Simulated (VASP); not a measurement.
# ScPt3 (Pm-3m) in VASP: further runs

The runs below take ScPt3 through single point, with r2SCAN.

Everything below comes from runs of VASP 6.6.1. Logs are shortened: lines on timing, memory, paths and dates and some standing lists are left out, and cuts for length are marked.

### Step 1. The cell of the first run

The structure is cubic, space group Pm-3m (No. 221). Conventional cell: a = 4.032 Å, b = 4.032 Å, c = 4.032 Å, α = 90.00°, β = 90.00°, γ = 90.00°. Within 3.8 Å of Sc (site symmetry m-3m) lie 12 Pt at 2.85 Å. Within 3.8 Å of Pt (site symmetry 4/mmm) lie 4 Sc at 2.85 Å and 8 Pt at 2.85 Å.

### Step 2. Single point, r2SCAN

POSCAR reads:

```
ScPt3
1.0
    4.0322288500      0.0000000000      0.0000000000
    0.0000000000      4.0322288500      0.0000000000
    0.0000000000      0.0000000000      4.0322288500
Sc Pt
1 3
Direct
    0.0000000000      0.0000000000      0.0000000000
    0.0000000000      0.5000000000      0.5000000000
    0.5000000000      0.0000000000      0.5000000000
    0.5000000000      0.5000000000      0.0000000000
```

INCAR.step1 reads:

```
SYSTEM = ScPt3
  PREC = Accurate
  ENCUT = 630
  ISMEAR = -1
  SIGMA = 0.1
  LREAL = .FALSE.
  LASPH = .TRUE.
  NELM = 120
  NBANDS = 40
  GGA = PE
  ALGO = Normal
  EDIFF = 1E-5
  LWAVE = .TRUE.
  LCHARG = .FALSE.
  GGA_COMPAT = .FALSE.
```

INCAR.step2 reads:

```
SYSTEM = ScPt3
  PREC = Accurate
  ENCUT = 630
  EDIFF = 1E-6
  ISMEAR = -1
  SIGMA = 0.1
  LREAL = .FALSE.
  LASPH = .TRUE.
  NELM = 120
  ALGO = Normal
  ISIF = 2
  LWAVE = .FALSE.
  LCHARG = .TRUE.
  METAGGA = R2SCAN
  LMIXTAU = .TRUE.
  LELF = .TRUE.
  LVHAR = .TRUE.
  NBANDS = 40
  ISTART = 1
  GGA_COMPAT = .FALSE.
```

KPOINTS reads:

```
Automatic mesh
0
G
  9 9 9
  0 0 0
```

Potentials or basis: VASP PAW PBE potentials, release 64 (Sc_sv, Pt_sv_GW).

On the command line:

```sh
> cat potpaw_PBE.64/Sc_sv/POTCAR potpaw_PBE.64/Pt_sv_GW/POTCAR > POTCAR
> cp INCAR.step1 INCAR
> mpirun -np 1 vasp_std > vasp.out
> cp INCAR.step2 INCAR
> mpirun -np 1 vasp_std > vasp.out
```

OUTCAR:

```text
SYSTEM = ScPt3
   PREC = Accurate
   ENCUT = 630
   EDIFF = 1E-6
   ISMEAR = -1
   LREAL = .FALSE.
   LASPH = .TRUE.
   NELM = 120
   ISIF = 2
   METAGGA = R2SCAN
   ISTART = 1

 ion  position               nearest neighbor table
   1  0.000  0.000  0.000-   2 2.85   3 2.85   4 2.85   2 2.85   3 2.85   2 2.85   4 2.85   2 2.85
                             3 2.85   4 2.85   3 2.85   4 2.85
   2  0.000  0.500  0.500-   1 2.85   3 2.85   4 2.85   1 2.85   4 2.85   1 2.85   3 2.85   1 2.85
                             3 2.85   4 2.85   4 2.85   3 2.85
   3  0.500  0.000  0.500-   1 2.85   2 2.85   4 2.85   1 2.85   4 2.85   2 2.85   4 2.85   4 2.85
                             1 2.85   2 2.85   1 2.85   2 2.85
   4  0.500  0.500  0.000-   1 2.85   2 2.85   3 2.85   2 2.85   3 2.85   1 2.85   3 2.85   3 2.85
                             1 2.85   2 2.85   2 2.85   1 2.85

  LATTYP: Found a simple cubic cell.
 ALAT       =     4.0322288500

  Lattice vectors:

 A1 = (   4.0322288500,   0.0000000000,   0.0000000000)
 A2 = (   0.0000000000,   4.0322288500,   0.0000000000)
 A3 = (   0.0000000000,   0.0000000000,   4.0322288500)

Analysis of symmetry for initial positions (statically):
=====================================================================
 Subroutine PRICEL returns:
 Original cell was already a primitive cell.

 Routine SETGRP: Setting up the symmetry group for a
 simple cubic supercell.

 Subroutine GETGRP returns: Found 48 space group operations
 (whereof 48 operations were pure point group operations)
 out of a pool of 48 trial point group operations.

The static configuration has the point symmetry O_h .

Analysis of symmetry for dynamics (positions and initial velocities):
=====================================================================
 Subroutine PRICEL returns:
 Original cell was already a primitive cell.

 Routine SETGRP: Setting up the symmetry group for a
 simple cubic supercell.

 Subroutine GETGRP returns: Found 48 space group operations
 (whereof 48 operations were pure point group operations)
 out of a pool of 48 trial point group operations.

The dynamic configuration has the point symmetry O_h .

 Subroutine INISYM returns: Found 48 space group operations
 (whereof 48 operations are pure point group operations),
 and found     1 'primitive' translations

----------------------------------------------------------------------------------------

                                     Primitive cell
[... 94 lines left out ...]
   NELM   =    120;   NELMIN=  2; NELMDL=  0     # of ELM steps
   EDIFF  = 0.1E-05   stopping-criterion for ELM
   LREAL  =      F    real-space projection
   EDIFFG = 0.1E-04   stopping-criterion for IOM
   NSW    =      0    number of steps for IOM
   IBRION =     -1    ionic relax: 0-MD 1-quasi-New 2-CG
   NFREE  =      0    steps in history (QN), initial steepest desc. (CG)
   ISIF   =      2    stress and relaxation
   ISYM   =      2    0-nonsym 1-usesym 2-fastsym
   POTIM  = 0.5000    time-step for ionic-motion
   TEBEG  =    0.0;   TEEND  =   0.0 temperature during run
   PSTRESS=    0.0 pullay stress
   NELECT =      65.0000    total number of electrons
   NUPDOWN=      -1.0000    fix difference up-down
   EMIN   =  10.00;   EMAX   =-10.00  energy-range for DOS
   EFERMI =   0.00;   METHOD = LEGACY
   ISMEAR =    -1;   SIGMA  =   0.10  broadening in eV -4-tet -1-fermi 0-gaus
   EFERMI_NEDOS =   21; number of points for ismear=-14 and -15
   IALGO  =     38    algorithm
   IMIX   =      4    mixing-type and parameters
     AMIX     =   0.40;   BMIX     =  1.00
     AMIX_MAG =   1.60;   BMIX_MAG =  1.00
  volume/ion in A,a.u.               =      16.39       110.60
  Fermi-wavevector in a.u.,A,eV,Ry     =   1.632428  3.084842 36.257106  2.664822
  Thomas-Fermi vector in A             =   2.724400
   LORBIT       =      0    0 simple, 1 ext, 2 COOP (PROOUT), +10 PAW based schemes
   METAGGA = R2SCAN    functional components
   LHFCALC =     F    Hartree Fock is set to
   AEXX    =    0.0000 exact exchange contribution
   IVDW    =     0    specifies the selected vdW correction
   LEPSILON=     F    determine dielectric tensor
   LRPA    =     F    only Hartree local field effects (RPA)
 non-spin polarized calculation
  energy-cutoff  :      630.00
  volume of cell :       65.56
 maximum number of plane-waves:      2379
 NGX is ok and might be reduce to    36
   NGX = 17   NGY = 17   NGZ = 17

 number of electron      64.9999998 magnetization

 Free energy of the ion-electron system (eV)
  ---------------------------------------------------
  ext. energy  EPLUGINS =         0.00000000
  ---------------------------------------------------
  free energy    TOTEN  =      -170.07134089 eV

  energy without entropy =     -169.98711734  energy(sigma->0) =     -170.02922912

 E-fermi :   8.4288     XC(G=0): -14.1350

 val. band max:        8.4222954880   @ k =   0.3333   0.3333   0.3333
 cond. band min:       8.4330836009   @ k =   0.4444   0.4444   0.4444
 fundamental gap:      0.0107881128
 Fermi energy:         8.4287559530

 k-point     1 :       0.0000    0.0000    0.0000
  band No.  band energies     occupation
      1     -91.9449      2.00000
      2     -91.9192      2.00000
      3     -91.9192      2.00000
      4     -45.6530      2.00000
      5     -45.6530      2.00000
      6     -45.6530      2.00000
[... 1021 lines left out ...]
     39      13.6127      0.00000
     40      13.9693      0.00000

 [... further k-points ...]

------------------------ aborting loop because EDIFF is reached ----------------------------------------

  FORCE on cell =-STRESS in cart. coord.  units (eV):
  Direction    XX          YY          ZZ          XY          YZ          ZX
  --------------------------------------------------------------------------------------
  -------------------------------------------------------------------------------------
  Total       -3.2235490     -3.2235490     -3.2235490      0.0000000      0.0000000     -0.0000000
  in kB      -78.7787966    -78.7787966    -78.7787966      0.0000000      0.0000000     -0.0000000
  external PRESSURE =     -78.7787966 kB  Pullay stress =       0.0000000 kB

 VOLUME and BASIS-vectors are now :
 -----------------------------------------------------------------------------
  energy-cutoff  :      630.00
  volume of cell :       65.56
      direct lattice vectors                 reciprocal lattice vectors
     4.032228850  0.000000000  0.000000000     0.248001797  0.000000000  0.000000000
     0.000000000  4.032228850  0.000000000     0.000000000  0.248001797  0.000000000
     0.000000000  0.000000000  4.032228850     0.000000000  0.000000000  0.248001797

 POSITION                                       TOTAL-FORCE (eV/Angst)
 -----------------------------------------------------------------------------------
      0.00000      0.00000      0.00000         0.000000      0.000000      0.000000
      0.00000      2.01611      2.01611         0.000000      0.000000      0.000000
      2.01611      0.00000      2.01611         0.000000      0.000000      0.000000
      2.01611      2.01611      0.00000         0.000000      0.000000      0.000000
 -----------------------------------------------------------------------------------
    total drift:                                0.000000      0.000000      0.000000

  FREE ENERGIE OF THE ION-ELECTRON SYSTEM (eV)
  ---------------------------------------------------
  free  energy   TOTEN  =      -170.0713408892 eV

  energy  without entropy=     -169.9871173413  energy(sigma->0) =     -170.02922912
```

OSZICAR.step1:

```text
N       E                     dE             d eps       ncg     rms          rms(c)
DAV:   1     0.137240990692E+04    0.13724E+04   -0.42137E+04  2872   0.216E+03
DAV:   2     0.107493070162E+03   -0.12649E+04   -0.12260E+04  3080   0.765E+02
DAV:   3    -0.260383684071E+02   -0.13353E+03   -0.12043E+03  4096   0.244E+02
DAV:   4    -0.332452901565E+02   -0.72069E+01   -0.70018E+01  3968   0.570E+01
DAV:   5    -0.334238973124E+02   -0.17861E+00   -0.17722E+00  3344   0.737E+00    0.116E+02
DAV:   6    -0.293928678260E+02    0.40310E+01   -0.17437E+01  3800   0.257E+01    0.579E+01
DAV:   7    -0.295802079274E+02   -0.18734E+00   -0.69064E+00  3912   0.240E+01    0.263E+01
DAV:   8    -0.287344239342E+02    0.84578E+00   -0.32003E+00  3896   0.207E+01    0.667E+00
DAV:   9    -0.286563071292E+02    0.78117E-01   -0.25812E-01  3904   0.449E+00    0.187E+00
DAV:  10    -0.286571181293E+02   -0.81100E-03   -0.10297E-02  3304   0.547E-01    0.135E+00
DAV:  11    -0.286571549478E+02   -0.36818E-04   -0.22851E-03  3624   0.346E-01    0.450E-01
DAV:  12    -0.286567451593E+02    0.40979E-03   -0.95592E-04  3352   0.193E-01    0.178E-01
DAV:  13    -0.286567376816E+02    0.74777E-05   -0.96531E-05  3408   0.749E-02
   1 F= -.28656738E+02 E0= -.28612688E+02  d E =-.880984E-01
```

Wall time 3.6 min (1 thread of Intel Xeon Platinum 8559C (Emerald Rapids), shared host); peak memory 0.28 GiB.

What came out:

* Free energy: -170.0713 eV
* Pressure: -7.9 GPa
* Band gap on the k mesh: zero (an odd number of electrons rules out a gap without spin polarisation)

Caveat: the cell stands under tension; the PAW data sets were made with another functional, which shifts forces and pressure a little; spin-orbit coupling is left out, which moves the levels of the heavy elements.

(Part 1 of 3 ends here.)

The gap in the log of VASP goes by the Fermi energy; the results here count the filled bands.